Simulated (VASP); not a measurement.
# SnSeS in VASP: relaxation of the atoms with PBE+D3(BJ)

Aim: the relaxation of the atoms of SnSeS with PBE+D3(BJ).

Program: VASP 6.6.1. These are calculated values, not measurements. Logs are shortened: lines on timing, memory, paths and dates and some standing lists are left out, and cuts for length are marked.

**1. The cell of the first run**

The cell holds a slab with vacuum, 6 atoms: a = 3.745 Å, b = 3.745 Å, c = 23.668 Å, α = 90.00°, β = 90.00°, γ = 120.00°.

**2. Relaxation of the atoms, PBE+D3(BJ) (layers slid over each other)**

The input, INCAR:

```
PREC = Accurate
ENCUT = 450
EDIFF = 1E-7
ISMEAR = 0
SIGMA = 0.05
LREAL = False
LASPH = True
NELM = 120
ALGO = Normal
ISIF = 2
LWAVE = False
LCHARG = False
LDIPOL = True
IDIPOL = 3
DIPOL = 0.5 0.5 0.391
GGA = PE
IVDW = 12
IBRION = 2
NSW = 40
EDIFFG = -0.003
GGA_COMPAT = False
NELMIN = 4
NELMDL = -8
```

The input, KPOINTS:

```
Automatic mesh
0
Gamma
  9 9 1
```

The input, POSCAR:

```
SnSeS
1.0
    3.7452215582      0.0000000000      0.0000000000
   -1.8726107791      3.2434570122      0.0000000000
    0.0000000000      0.0000000000     23.6676266893
Se Sn S
2 2 2
Selective dynamics
Direct
    0.0000000000      0.0000000000      0.1901331324  F F F
    1.3333333333      0.6666666667      0.4592867496  F F T
    0.3333333333      0.6666666667      0.2585992171  F F T
    1.0000000000      0.0000000000      0.5277351448  F F T
    0.6666666667      0.3333333333      0.3203845173  F F T
    0.6666666667      0.3333333333      0.5895525100  F F T
```

Potentials or basis: VASP PAW PBE potentials, release 64 (Se, Sn_d, S).

Command:

```console
$ cat potpaw_PBE.64/Se/POTCAR potpaw_PBE.64/Sn_d/POTCAR potpaw_PBE.64/S/POTCAR > POTCAR
$ mpirun -np 1 vasp_std > vasp.out
```

OUTCAR:

```text
PREC = Accurate
   ENCUT = 450
   EDIFF = 1E-7
   ISMEAR = 0
   LREAL = False
   LASPH = True
   NELM = 120
   ISIF = 2
   GGA = PE
   IVDW = 12
   IBRION = 2
   NSW = 40
   EDIFFG = -0.003
   NELMIN = 4
   NELMDL = -8
 IVDW          = 12

 ion  position               nearest neighbor table
   1  0.000  0.000  0.190-   3 2.70   3 2.70   3 2.70
   2  0.333  0.667  0.459-   4 2.70   4 2.70   4 2.70
   3  0.333  0.667  0.259-   5 2.61   5 2.61   5 2.61   1 2.70   1 2.70   1 2.70
   4  0.000  0.000  0.528-   6 2.61   6 2.61   6 2.61   2 2.70   2 2.70   2 2.70
   5  0.667  0.333  0.320-   3 2.61   3 2.61   3 2.61
   6  0.667  0.333  0.590-   4 2.61   4 2.61   4 2.61

  LATTYP: Found a hexagonal cell.
 ALAT       =     3.7452215582
 C/A-ratio  =     6.3194196449

  Lattice vectors:

 A1 = (   3.7452215582,   0.0000000000,   0.0000000000)
 A2 = (  -1.8726107791,   3.2434570122,   0.0000000000)
 A3 = (   0.0000000000,   0.0000000000,  23.6676266893)

Analysis of symmetry for initial positions (statically):
=====================================================================
 Subroutine PRICEL returns:
 Original cell was already a primitive cell.

 Routine SETGRP: Setting up the symmetry group for a
 hexagonal supercell.

 Subroutine GETGRP returns: Found  6 space group operations
 (whereof  6 operations were pure point group operations)
 out of a pool of 24 trial point group operations.

The static configuration has the point symmetry C_3v.

Analysis of symmetry for dynamics (positions and initial velocities):
=====================================================================
 Subroutine PRICEL returns:
 Original cell was already a primitive cell.

 Routine SETGRP: Setting up the symmetry group for a
 hexagonal supercell.

 Subroutine GETGRP returns: Found  6 space group operations
 (whereof  6 operations were pure point group operations)
 out of a pool of 24 trial point group operations.

The dynamic configuration has the point symmetry C_3v.

Analysis of constrained symmetry for selective dynamics:
=====================================================================
 Subroutine PRICEL returns:
 Original cell was already a primitive cell.

 Routine SETGRP: Setting up the symmetry group for a
 hexagonal supercell.

 Subroutine GETGRP returns: Found  6 space group operations
 (whereof  6 operations were pure point group operations)
 out of a pool of 24 trial point group operations.

The constrained configuration has the point symmetry C_3v.

 Subroutine INISYM returns: Found  6 space group operations
 (whereof  6 operations are pure point group operations),
 and found     1 'primitive' translations

----------------------------------------------------------------------------------------

                                     Primitive cell

  volume of cell :     287.5017

  direct lattice vectors                    reciprocal lattice vectors
     3.745221558  0.000000000  0.000000000     0.267006901  0.154156506  0.000000000
    -1.872610779  3.243457012  0.000000000     0.000000000  0.308313012  0.000000000
     0.000000000  0.000000000 23.667626689     0.000000000  0.000000000  0.042251807

  length of vectors
     3.745221558  3.745221558 23.667626689     0.308313012  0.308313012  0.042251807

  position of ions in fractional coordinates (direct lattice)
     0.000000000  0.000000000  0.190133132
     0.333333333  0.666666667  0.459286750
     0.333333333  0.666666667  0.258599217
     0.000000000  0.000000000  0.527735145
     0.666666667  0.333333333  0.320384517
     0.666666667  0.333333333  0.589552510

  ion indices of the primitive-cell ions
   primitive index   ion index
                 1           1
                 2           2
                 3           3
                 4           4
                 5           5
                 6           6

----------------------------------------------------------------------------------------

 KPOINTS: Automatic mesh

Automatic generation of k-mesh.
 Grid dimensions read from file:
 generate k-points for:    9    9    1

 Generating k-lattice:

  Cartesian coordinates                     Fractional coordinates (reciprocal lattice)
     0.029667433  0.017128501  0.000000000     0.111111111  0.000000000  0.000000000
     0.000000000  0.034257001  0.000000000     0.000000000  0.111111111  0.000000000
     0.000000000  0.000000000  0.042251807     0.000000000  0.000000000  1.000000000

  Length of vectors
     0.034257001  0.034257001  0.042251807

  Shift w.r.t. Gamma in fractional coordinates (k-lattice)
     0.000000000  0.000000000  0.000000000

 Subroutine IBZKPT returns following result:
 ===========================================

 Found     12 irreducible k-points:

 Following reciprocal coordinates:
            Coordinates               Weight
  0.000000  0.000000  0.000000      1.000000
  0.111111 -0.000000  0.000000      6.000000
  0.222222 -0.000000  0.000000      6.000000
  0.333333  0.000000  0.000000      6.000000
  0.444444 -0.000000  0.000000      6.000000
  0.111111  0.111111  0.000000      6.000000
  0.222222  0.111111  0.000000     12.000000
  0.333333  0.111111  0.000000     12.000000
  0.444444  0.111111  0.000000      6.000000
  0.222222  0.222222  0.000000      6.000000
  0.333333  0.222222  0.000000     12.000000
  0.333333  0.333333  0.000000      2.000000
   k-points           NKPTS =     12   k-points in BZ     NKDIM =     12   number of bands    NBANDS=     31
   number of dos      NEDOS =    301   number of ions     NIONS =      6
   total plane-waves  NPLWV = 131712
   dimension x,y,z NGX =    28 NGY =   28 NGZ =  168
   dimension x,y,z NGXF=    56 NGYF=   56 NGZF=  336
   ions per type =               2   2   2
   NGX,Y,Z   is equivalent  to a cutoff of  12.43, 12.43, 11.80 a.u.
   NGXF,Y,Z  is equivalent  to a cutoff of  24.86, 24.86, 23.60 a.u.
 SYSTEM =  unknown system
   PREC   = accura    normal or accurate (medium, high low for compatibility)
   ISTART =      0    job   : 0-new  1-cont  2-samecut
   ICHARG =      2    charge: 1-file 2-atom 10-const
   ISPIN  =      1    spin polarized calculation?
   LNONCOLLINEAR =      F non collinear calculations
   LSORBIT =      F    spin-orbit coupling
   LASPH  =      T    aspherical Exc in radial PAW
   ENCUT  =  450.0 eV  33.07 Ry    5.75 a.u.   6.48  6.48 40.94*2*pi/ulx,y,z
   NELM   =    120;   NELMIN=  4; NELMDL= -8     # of ELM steps
   EDIFF  = 0.1E-06   stopping-criterion for ELM
   LREAL  =      F    real-space projection
   EDIFFG = -.3E-02   stopping-criterion for IOM
   NSW    =     40    number of steps for IOM
   IBRION =      2    ionic relax: 0-MD 1-quasi-New 2-CG
   NFREE  =      1    steps in history (QN), initial steepest desc. (CG)
   ISIF   =      2    stress and relaxation
   ISYM   =      2    0-nonsym 1-usesym 2-fastsym
   POTIM  = 0.5000    time-step for ionic-motion
   TEBEG  =    0.0;   TEEND  =   0.0 temperature during run
   PSTRESS=    0.0 pullay stress
   NELECT =      52.0000    total number of electrons
   NUPDOWN=      -1.0000    fix difference up-down
   EMIN   =  10.00;   EMAX   =-10.00  energy-range for DOS
   EFERMI =   0.00;   METHOD = LEGACY
   ISMEAR =     0;   SIGMA  =   0.05  broadening in eV -4-tet -1-fermi 0-gaus
   EFERMI_NEDOS =   21; number of points for ismear=-14 and -15
   IALGO  =     38    algorithm
   IMIX   =      4    mixing-type and parameters
     AMIX     =   0.40;   BMIX     =  1.00
     AMIX_MAG =   1.60;   BMIX_MAG =  1.00
  volume/ion in A,a.u.               =      47.92       323.36
  Fermi-wavevector in a.u.,A,eV,Ry     =   0.925826  1.749557 11.662274  0.857153
  Thomas-Fermi vector in A             =   2.051722
   LORBIT       =      0    0 simple, 1 ext, 2 COOP (PROOUT), +10 PAW based schemes
   GGA     = PE    functional components
   LHFCALC =     F    Hartree Fock is set to
   AEXX    =    0.0000 exact exchange contribution
   IVDW    =    12    specifies the selected vdW correction
   LEPSILON=     F    determine dielectric tensor
   LRPA    =     F    only Hartree local field effects (RPA)
 conjugate gradient relaxation of ions
 non-spin polarized calculation
 Gauss-broadening in eV      SIGMA  =   0.05
  energy-cutoff  :      450.00
  volume of cell :      287.50
 maximum number of plane-waves:      6309
 NGX is ok and might be reduce to    28
   NGX = 13   NGY = 13   NGZ = 81

 dipolmoment           0.000000      0.000000     -0.000028 electrons x Angstroem

--------------------------------------- Ionic step        1  -------------------------------------------

 number of electron      51.9999993 magnetization

 Free energy of the ion-electron system (eV)
  ---------------------------------------------------
  ext. energy  EPLUGINS =         0.00000000
  ---------------------------------------------------
  free energy    TOTEN  =       -24.97042301 eV

  energy without entropy =      -24.97042301  energy(sigma->0) =      -24.97042301

------------------------ aborting loop because EDIFF is reached ----------------------------------------

 Edisp (eV)   -1.68419

 E8    (eV) :    -0.7373
[... 117 lines left out ...]
  FREE ENERGIE OF THE ION-ELECTRON SYSTEM (eV)
  ---------------------------------------------------
  free  energy   TOTEN  =       -26.6555197536 eV

  energy  without entropy=      -26.6555197536  energy(sigma->0) =      -26.65551975

[... ionic steps 4 to 26 ...]

--------------------------------------- Ionic step       27  -------------------------------------------

 number of electron      51.9999992 magnetization

------------------------ aborting loop because EDIFF is reached ----------------------------------------
[... 83 lines left out ...]
--------------------------------------- Ionic step       29  -------------------------------------------

 number of electron      51.9999992 magnetization

 dipolmoment           0.000000      0.000000      0.036439 electrons x Angstroem

 Free energy of the ion-electron system (eV)
  ---------------------------------------------------
  ext. energy  EPLUGINS =         0.00000000
  ---------------------------------------------------
  free energy    TOTEN  =       -24.92621788 eV

  energy without entropy =      -24.92621788  energy(sigma->0) =      -24.92621788

 E-fermi :  -0.4464     XC(G=0):  -5.2555

 val. band max:       -0.6879025861   @ k =   0.0000   0.0000   0.0000
 cond. band min:       0.0507891214   @ k =   0.4444  -0.0000   0.0000
 fundamental gap:      0.7386917075
 Fermi energy:        -0.4464070130

 k-point     1 :       0.0000    0.0000    0.0000
  band No.  band energies     occupation
      1     -22.0765      2.00000
      2     -22.0765      2.00000
      3     -22.0394      2.00000
      4     -22.0217      2.00000
      5     -22.0217      2.00000
      6     -21.8421      2.00000
[... 397 lines left out ...]
     30       4.5293      0.00000
     31       4.7899      0.00000

------------------------ aborting loop because EDIFF is reached ----------------------------------------

 vacuum level on the upper side and lower side of the slab       (xc-potential included)         0.252        -0.277

 Edisp (eV)   -1.74856

 E8    (eV) :    -0.7656

  FORCE on cell =-STRESS in cart. coord.  units (eV):
  Direction    XX          YY          ZZ          XY          YZ          ZX
  --------------------------------------------------------------------------------------
  -------------------------------------------------------------------------------------
  Total       0.06293     0.06293     0.00828     0.00000     0.00000     0.00000
  in kB       0.35069     0.35069     0.04613     0.00000     0.00000     0.00000
  external pressure =        0.25 kB  Pullay stress =        0.00 kB
[... 21 lines left out ...]
  FREE ENERGIE OF THE ION-ELECTRON SYSTEM (eV)
  ---------------------------------------------------
  free  energy   TOTEN  =       -26.6747819537 eV

  energy  without entropy=      -26.6747819537  energy(sigma->0) =      -26.67478195

 reached required accuracy - stopping structural energy minimisation

 vacuum level on the upper side and lower side of the slab         5.623         5.081
```

Run time: 38 min. Hardware: 1 thread of Intel Xeon 8259CL, shared host; peak memory 0.44 GiB.

What came out:

```
Free energy                : -26.6748 eV
Energy gained by relaxing  : 3.4 meV/atom
Ionic steps                : 29
Band gap on the k mesh     : 0.74 eV (least direct gap 1.13 eV)
Dispersion energy per atom : -0.291 eV
```

The path:
```
step  energy change (eV)  largest force on free atoms (eV/Å)  pressure (GPa)
   1              0.0000                              0.0736           -0.11
   2             -0.0004                              0.0457           -0.14
   3             -0.0009                              0.0870           -0.23
   4             -0.0012                              0.0502           -0.24
   5             -0.0014                              0.0890           -0.27
   6             -0.0018                              0.0694           -0.26
   7             -0.0023                              0.0506           -0.26
   8             -0.0021                              0.0929           -0.24
   9             -0.0024                              0.0662           -0.25
  10             -0.0029                              0.0555           -0.25
  11             -0.0039                              0.1079           -0.25
  12             -0.0045                              0.2111           -0.24
  13             -0.0046                              0.2113           -0.24
  14             -0.0049                              0.2119           -0.24
  15             -0.0056                              0.2131           -0.23
  16             -0.0069                              0.2152           -0.23
  17             -0.0093                              0.2193           -0.21
  18             -0.0132                              0.2310           -0.17
  19             -0.0162                              0.2611           -0.07
  20             -0.0195                              0.0906           -0.02
  21             -0.0196                              0.0554           -0.03
  22             -0.0198                              0.0416           -0.02
  23             -0.0200                              0.0484           -0.01
  24             -0.0201                              0.0140            0.01
  25             -0.0201                              0.0169            0.01
  26             -0.0202                              0.0087            0.02
  27             -0.0202                              0.0045            0.02
  28             -0.0202                              0.0066            0.03
  29             -0.0202                              0.0029            0.02
```

Final structure:
```yaml
crystal:
  lattice:
    - [3.74522, 0.00000, 0.00000]
    - [-1.87261, 3.24346, 0.00000]
    - [0.00000, 0.00000, 23.66763]
  atoms:
    - { symbol: Se, position: [0.00000, 0.00000, 0.19013] }
    - { symbol: Se, position: [0.33333, 0.66667, 0.44260] }
    - { symbol: Sn, position: [0.33333, 0.66667, 0.25854] }
    - { symbol: Sn, position: [0.00000, 0.00000, 0.51102] }
    - { symbol: S, position: [0.66667, 0.33333, 0.32039] }
    - { symbol: S, position: [0.66667, 0.33333, 0.57284] }
```

Caveat: the cell differs from its parent crystal (layers slid over each other); semilocal functionals underestimate gaps, and a narrow one can read as zero; spin-orbit coupling is left out, which moves the levels of the heavy elements.
